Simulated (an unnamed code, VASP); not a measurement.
# Cross-check of Cs2SO4 between VASP and the unnamed code

One calculation is typed for both programs; each brings its own data sets. How far apart do they land? The cell is taken from a series of runs on this material, whose earlier steps may have relaxed, scaled, displaced or heated it; both programs get it as it stands.

Calculated with the unnamed code; plane waves, with VASP 6.6.1 beside it; r2SCAN.

## 1. Set-up

The structure is orthorhombic, space group Pnma (No. 62). The conventional cell has a = 8.218 Å, b = 6.244 Å, c = 10.916 Å, α = 90.00°, β = 90.00°, γ = 90.00°. Nearest to Cs lie 9 O at 3.04 to 3.39 Å. Cs has 11 O at 3.16 to 3.64 Å and 2 S at 3.59 to 3.61 Å nearest. Nearest to S lie 4 O at 1.47 Å. Nearest to O lie 1 S at 1.47 Å and 5 Cs at 3.16 to 3.64 Å. Nearest to O lie 1 S at 1.47 Å and 5 Cs at 3.07 to 3.36 Å. O has 1 S at 1.47 Å and 5 Cs at 3.04 to 3.47 Å nearest. Farther neighbours and most contacts between anions are not listed.

## 2. VASP: single point, r2SCAN

A single point takes one fixed geometry, so differences don't come from the geometry; what else differs is listed under the comparison.

Lines of VASP's logs that name or quote its potential files are left out.

INCAR

```
SYSTEM = Cs2SO4
PREC = Accurate
ENCUT = 580
EDIFF = 1E-06
NELM = 120
ISMEAR = 0
SIGMA = 0.01
LREAL = .FALSE.
ALGO = Normal
METAGGA = R2SCAN
LASPH = .TRUE.
NBANDS = 116
LORBIT = 11
LWAVE = .FALSE.
LCHARG = .FALSE.
ISIF = 2
GGA_COMPAT = .FALSE.
EFERMI = MIDGAP
LMIXTAU = .TRUE.
KPAR = 4
```

POSCAR

```
Cs2SO4
1.0
    8.2180000000      0.0000000000      0.0000000000
    0.0000000000      6.2440000000      0.0000000000
    0.0000000000      0.0000000000     10.9160000000
Cs S O
8 4 16
Direct
    0.9890000000      0.2500000000      0.2983000000
    0.0110000000      0.7500000000      0.7017000000
    0.4890000000      0.2500000000      0.2017000000
    0.5110000000      0.7500000000      0.7983000000
    0.6771000000      0.2500000000      0.5905000000
    0.3229000000      0.7500000000      0.4095000000
    0.1771000000      0.2500000000      0.9095000000
    0.8229000000      0.7500000000      0.0905000000
    0.2404000000      0.2500000000      0.5826000000
    0.7596000000      0.7500000000      0.4174000000
    0.7404000000      0.2500000000      0.9174000000
    0.2596000000      0.7500000000      0.0826000000
    0.0614000000      0.2500000000      0.5878000000
    0.9386000000      0.7500000000      0.4122000000
    0.5614000000      0.2500000000      0.9122000000
    0.4386000000      0.7500000000      0.0878000000
    0.3024000000      0.0574000000      0.6451000000
    0.6976000000      0.5574000000      0.3549000000
    0.8024000000      0.4426000000      0.8549000000
    0.1976000000      0.9426000000      0.1451000000
    0.6976000000      0.9426000000      0.3549000000
    0.3024000000      0.4426000000      0.6451000000
    0.1976000000      0.5574000000      0.1451000000
    0.8024000000      0.0574000000      0.8549000000
    0.2954000000      0.2500000000      0.4546000000
    0.7046000000      0.7500000000      0.5454000000
    0.7954000000      0.2500000000      0.0454000000
    0.2046000000      0.7500000000      0.9546000000
```

KPOINTS

```
Automatic mesh
0
Gamma
3 3 2
0 0 0
```

The projector-augmented-wave data sets are Cs_sv, S and O (PBE family, release 64).

Started as:

```bash
mpirun -np 4 vasp_std
```

Numbers of over 12 decimals in the logs are rounded to 6 here.

Log:

```text
[banner, memory and clock lines left out]
running    4 mpi-ranks, on    1 nodes
 distrk:  each k-point on    1 cores,    4 groups
 distr:  one band on    1 cores,    1 groups

 POSCAR found type information on POSCAR CsS O
 POSCAR found :  3 types and      28 ions
|                                                                             |
|               ----> ADVICE to this user running VASP <----                  |
|                                                                             |
|     You have a (more or less) 'large supercell' and for larger cells it     |
|     might be more efficient to use real-space projection operators.         |
|     Therefore, try LREAL= Auto in the INCAR file.                           |
|     Mind: For very accurate calculation, you might also keep the            |
|     reciprocal projection scheme (i.e. LREAL=.FALSE.).                      |
|                                                                             |

|                                                                             |
|               ----> ADVICE to this user running VASP <----                  |
|                                                                             |
|     You enforced a specific xc type in the INCAR file but a different       |
|     [... a line on the potential file left out ...]
|     I HOPE YOU KNOW WHAT YOU ARE DOING!                                     |
|                                                                             |

 LDA part: xc-table for (None), standard interpolation
 POSCAR, INCAR and KPOINTS ok, starting setup
 FFT: planning ... GRIDC
 FFT: planning ... GRID_SOFT
 FFT: planning ... GRID
 WAVECAR not read
 entering main loop
       N       E                     dE             d eps       ncg     rms          rms(c)
DAV:   1     0.134166733856E+04    0.13417E+04   -0.10198E+05  1856   0.167E+03
DAV:   2    -0.319856584772E+03   -0.16615E+04   -0.16117E+04  2352   0.334E+02
DAV:   3    -0.464048962966E+03   -0.14419E+03   -0.14358E+03  2128   0.109E+02
DAV:   4    -0.466441228006E+03   -0.23923E+01   -0.23851E+01  2184   0.148E+01
DAV:   5    -0.466503367939E+03   -0.62140E-01   -0.62044E-01  2176   0.219E+00    0.907E+01
DAV:   6    -0.415828711088E+03    0.50675E+02   -0.76569E+01  2156   0.270E+01    0.592E+01
DAV:   7    -0.384504338494E+03    0.31324E+02   -0.29687E+01  2164   0.190E+01    0.108E+01
DAV:   8    -0.410763313494E+03   -0.26259E+02   -0.15154E+01  1940   0.139E+01    0.478E+00
DAV:   9    -0.390764505389E+03    0.19999E+02   -0.30268E+00  1888   0.646E+00    0.261E+00
DAV:  10    -0.387416807610E+03    0.33477E+01   -0.30785E+00  1932   0.625E+00    0.192E+00
DAV:  11    -0.384901051498E+03    0.25158E+01   -0.59263E-01  1928   0.415E+00    0.168E+00
DAV:  12    -0.384925841811E+03   -0.24790E-01   -0.38243E-02  2168   0.728E-01    0.112E+00
DAV:  13    -0.385175565337E+03   -0.24972E+00   -0.47044E-01  1904   0.272E+00    0.377E-01
DAV:  14    -0.385236743755E+03   -0.61178E-01   -0.29759E-02  2016   0.709E-01    0.167E-01
[...]
DAV:  22    -0.385275008230E+03   -0.54858E-04   -0.54372E-05  2216   0.264E-02    0.133E-01
DAV:  23    -0.385275050511E+03   -0.42281E-04   -0.99121E-06  1984   0.122E-02    0.111E-01
DAV:  24    -0.385275102625E+03   -0.52114E-04   -0.15203E-04  2080   0.485E-02    0.317E-02
DAV:  25    -0.385275155670E+03   -0.53045E-04   -0.50090E-05  1952   0.229E-02    0.459E-03
DAV:  26    -0.385275157653E+03   -0.19828E-05   -0.83034E-07  1400   0.374E-03    0.472E-03
DAV:  27    -0.385275162223E+03   -0.45702E-05   -0.19696E-06  1160   0.830E-03    0.272E-03
DAV:  28    -0.385275164469E+03   -0.22465E-05   -0.15792E-06  1240   0.649E-03    0.171E-03
DAV:  29    -0.385275164985E+03   -0.51624E-06   -0.36040E-07  1136   0.269E-03
   1 F= -.38527516E+03 E0= -.38527516E+03  d E =0.000000E+00
```

Parts of OUTCAR (step 2):

```text
ion  position               nearest neighbor table
   1  0.989  0.250  0.298-
   2  0.011  0.750  0.702-
   3  0.489  0.250  0.202-
   4  0.511  0.750  0.798-
   5  0.677  0.250  0.590-
   6  0.323  0.750  0.410-
   7  0.177  0.250  0.910-
   8  0.823  0.750  0.090-
   9  0.240  0.250  0.583-  25 1.47  13 1.47  22 1.47  17 1.47
  10  0.760  0.750  0.417-  26 1.47  14 1.47  21 1.47  18 1.47
  11  0.740  0.250  0.917-  27 1.47  15 1.47  24 1.47  19 1.47
  12  0.260  0.750  0.083-  28 1.47  16 1.47  23 1.47  20 1.47
  13  0.061  0.250  0.588-   9 1.47
  14  0.939  0.750  0.412-  10 1.47
  15  0.561  0.250  0.912-  11 1.47
  16  0.439  0.750  0.088-  12 1.47
  17  0.302  0.057  0.645-   9 1.47
  18  0.698  0.557  0.355-  10 1.47
  19  0.802  0.443  0.855-  11 1.47
  20  0.198  0.943  0.145-  12 1.47
  21  0.698  0.943  0.355-  10 1.47
  22  0.302  0.443  0.645-   9 1.47
  23  0.198  0.557  0.145-  12 1.47
  24  0.802  0.057  0.855-  11 1.47
  25  0.295  0.250  0.455-   9 1.47
  26  0.705  0.750  0.545-  10 1.47
  27  0.795  0.250  0.045-  11 1.47
  28  0.205  0.750  0.955-  12 1.47

  LATTYP: Found a simple orthorhombic cell.
 ALAT       =     6.2440000000
 B/A-ratio  =     1.3161434978
 C/A-ratio  =     1.7482383088

 Subroutine GETGRP returns: Found  8 space group operations
 (whereof  2 operations were pure point group operations)

The static configuration has the point symmetry S_2 .
 The point group associated with its full space group is D_2h.

 Found      8 irreducible k-points:

   k-points           NKPTS =      8   k-points in BZ     NKDIM =      8   number of bands    NBANDS=    116

   dimension x,y,z NGX =    70 NGY =   50 NGZ =   90
   dimension x,y,z NGXF=   140 NGYF=  100 NGZF=  180

   ENCUT  =  580.0 eV  42.63 Ry    6.53 a.u.  16.14 12.26 21.44*2*pi/ulx,y,z

   NELECT =     192.0000    total number of electrons

 k-points in reciprocal lattice and weights: Automatic mesh
   0.00000000  0.00000000  0.00000000       0.056
   0.33333333  0.00000000  0.00000000       0.111
   0.00000000  0.33333333  0.00000000       0.111
   0.33333333  0.33333333  0.00000000       0.222
   0.00000000  0.00000000  0.50000000       0.056
   0.33333333  0.00000000  0.50000000       0.111
   0.00000000  0.33333333  0.50000000       0.111
   0.33333333  0.33333333  0.50000000       0.222

 average (electrostatic) potential at core
       1 -53.8728       2 -53.8728       3 -53.8728       4 -53.8728       5 -54.0478
       6 -54.0478       7 -54.0478       8 -54.0478       9 -96.7821      10 -96.7821
      11 -96.7821      12 -96.7821      13 -76.8021      14 -76.8021      15 -76.8021
      16 -76.8021      17 -76.9564      18 -76.9564      19 -76.9564      20 -76.9564
      21 -76.9564      22 -76.9564      23 -76.9564      24 -76.9564      25 -77.0535
      26 -77.0535      27 -77.0535      28 -77.0535

 E-fermi :   3.1673

 k-point     1 :       0.0000    0.0000    0.0000
  band No.  band energies     occupation
    ...
     92      -0.0181      2.00000
     93      -0.0072      2.00000
     94      -0.0004      2.00000
     95       0.0530      2.00000
     96       0.1176      2.00000
     97       6.2165      0.00000
     98       7.0052      0.00000
     99       7.1537      0.00000
    100       7.1576      0.00000
    101       7.1793      0.00000
    ...

 k-point     2 :       0.3333    0.0000    0.0000
  band No.  band energies     occupation
    ...
     92      -0.0343      2.00000
     93      -0.0145      2.00000
     94      -0.0141      2.00000
     95       0.0296      2.00000
     96       0.0645      2.00000
     97       6.7336      0.00000
     98       7.1099      0.00000
     99       7.1918      0.00000
    100       7.2542      0.00000
    101       7.4498      0.00000
    ...

 k-point     3 :       0.0000    0.3333    0.0000
  band No.  band energies     occupation
    ...
     92      -0.0464      2.00000
     93       0.0097      2.00000
     94       0.0492      2.00000
     95       0.0802      2.00000
     96       0.1180      2.00000
     97       7.0337      0.00000
     98       7.2613      0.00000
     99       7.2998      0.00000
    100       7.3777      0.00000
    101       7.4415      0.00000
    ...

  Total        4.8851939      4.7938512      5.5236362     -0.0000000      0.0000000      0.0000000
  in kB       13.9733273     13.7120559     15.7994907     -0.0000000      0.0000000      0.0000000
  external PRESSURE =      14.4949580 kB  Pullay stress =       0.0000000 kB

  energy-cutoff  :      580.00
  volume of cell :      560.13
      direct lattice vectors                 reciprocal lattice vectors
     8.218000000  0.000000000  0.000000000     0.121684108  0.000000000  0.000000000
     0.000000000  6.244000000  0.000000000     0.000000000  0.160153748  0.000000000
     0.000000000  0.000000000 10.916000000     0.000000000  0.000000000  0.091608648

 POSITION                                       TOTAL-FORCE (eV/Angst)
 -----------------------------------------------------------------------------------
      8.12760      1.56100      3.25624        -0.012709     -0.000000      0.041054
      0.09040      4.68300      7.65976         0.012709     -0.000000     -0.041054
      4.01860      1.56100      2.20176        -0.012709     -0.000000     -0.041054
      4.19940      4.68300      8.71424         0.012709     -0.000000      0.041054
      5.56441      1.56100      6.44590        -0.006812     -0.000000      0.018296
      2.65359      4.68300      4.47010         0.006812      0.000000     -0.018296
      1.45541      1.56100      9.92810        -0.006812     -0.000000     -0.018296
      6.76259      4.68300      0.98790         0.006812      0.000000      0.018296
      1.97561      1.56100      6.35966        -0.561857      0.000000      0.395588
      6.24239      4.68300      4.55634         0.561857     -0.000000     -0.395588
      6.08461      1.56100     10.01434        -0.561857     -0.000000     -0.395588
      2.13339      4.68300      0.90166         0.561857     -0.000000      0.395588
      0.50459      1.56100      6.41642        -0.435278      0.000000     -0.026543
      7.71341      4.68300      4.49958         0.435278     -0.000000      0.026543
      4.61359      1.56100      9.95758        -0.435278      0.000000      0.026543
      3.60441      4.68300      0.95842         0.435278     -0.000000     -0.026543
      2.48512      0.35841      7.04191         0.325108     -0.443138      0.182424
      5.73288      3.48041      3.87409        -0.325108     -0.443138     -0.182424
      6.59412      2.76359      9.33209         0.325108      0.443138     -0.182424
      1.62388      5.88559      1.58391        -0.325108      0.443138      0.182424
      5.73288      5.88559      3.87409        -0.325108      0.443138     -0.182424
      2.48512      2.76359      7.04191         0.325108      0.443138      0.182424
      1.62388      3.48041      1.58391        -0.325108     -0.443138      0.182424
      6.59412      0.35841      9.33209         0.325108     -0.443138     -0.182424
      2.42760      1.56100      4.96241         0.377216      0.000000     -0.728095
      5.79040      4.68300      5.95359        -0.377216     -0.000000      0.728095
      6.53660      1.56100      0.49559         0.377216     -0.000000      0.728095
      1.68140      4.68300     10.42041        -0.377216     -0.000000     -0.728095
 -----------------------------------------------------------------------------------
    total drift:                                0.000000      0.000000      0.000000

  FREE ENERGIE OF THE ION-ELECTRON SYSTEM (eV)
  ---------------------------------------------------
  free  energy   TOTEN  =      -385.2751649855 eV

  energy  without entropy=     -385.2751649855  energy(sigma->0) =     -385.27516499

 total charge
# of ion       s       p       d       tot
------------------------------------------
    1        1.848   4.732   0.027   6.607
    2        1.848   4.732   0.027   6.607
    3        1.848   4.732   0.027   6.607
    4        1.848   4.732   0.027   6.607
    5        1.848   4.728   0.026   6.602
    6        1.848   4.728   0.026   6.602
    7        1.848   4.728   0.026   6.602
    8        1.848   4.728   0.026   6.602
    9        1.221   2.304   0.000   3.525
   10        1.221   2.304   0.000   3.525
   11        1.221   2.304   0.000   3.525
   12        1.221   2.304   0.000   3.525
   13        1.582   3.600   0.000   5.182
   14        1.582   3.600   0.000   5.182
   15        1.582   3.600   0.000   5.182
   16        1.582   3.600   0.000   5.182
   17        1.582   3.610   0.000   5.192
   18        1.582   3.610   0.000   5.192
   19        1.582   3.610   0.000   5.192
   20        1.582   3.610   0.000   5.192
   21        1.582   3.610   0.000   5.192
   22        1.582   3.610   0.000   5.192
   23        1.582   3.610   0.000   5.192
   24        1.582   3.610   0.000   5.192
   25        1.582   3.617   0.000   5.199
   26        1.582   3.617   0.000   5.199
   27        1.582   3.617   0.000   5.199
   28        1.582   3.617   0.000   5.199
--------------------------------------------------
tot         44.977 104.805   0.209 149.990

[... 3 further parts left out ...]
```

The gap is read on the k-mesh alone, so it is an upper bound where the band edges lie off the mesh.

(Continued in part 2 of 2.)

[Lines on the potential files, build, host, timing and source positions are cut from VASP's logs without a mark.]

[Logs are printed without paths, hosts, clocks, repeated set-up lines and the standing remarks that a program may print on its own settings, such as how far it seeks lower states.]

[Hosts, paths, dates, database ids (printed as entryN), source tags and the programs' standing remarks are cut or masked in the printed files.]

[VASP runs that did not converge can be left out without a line of their own.]
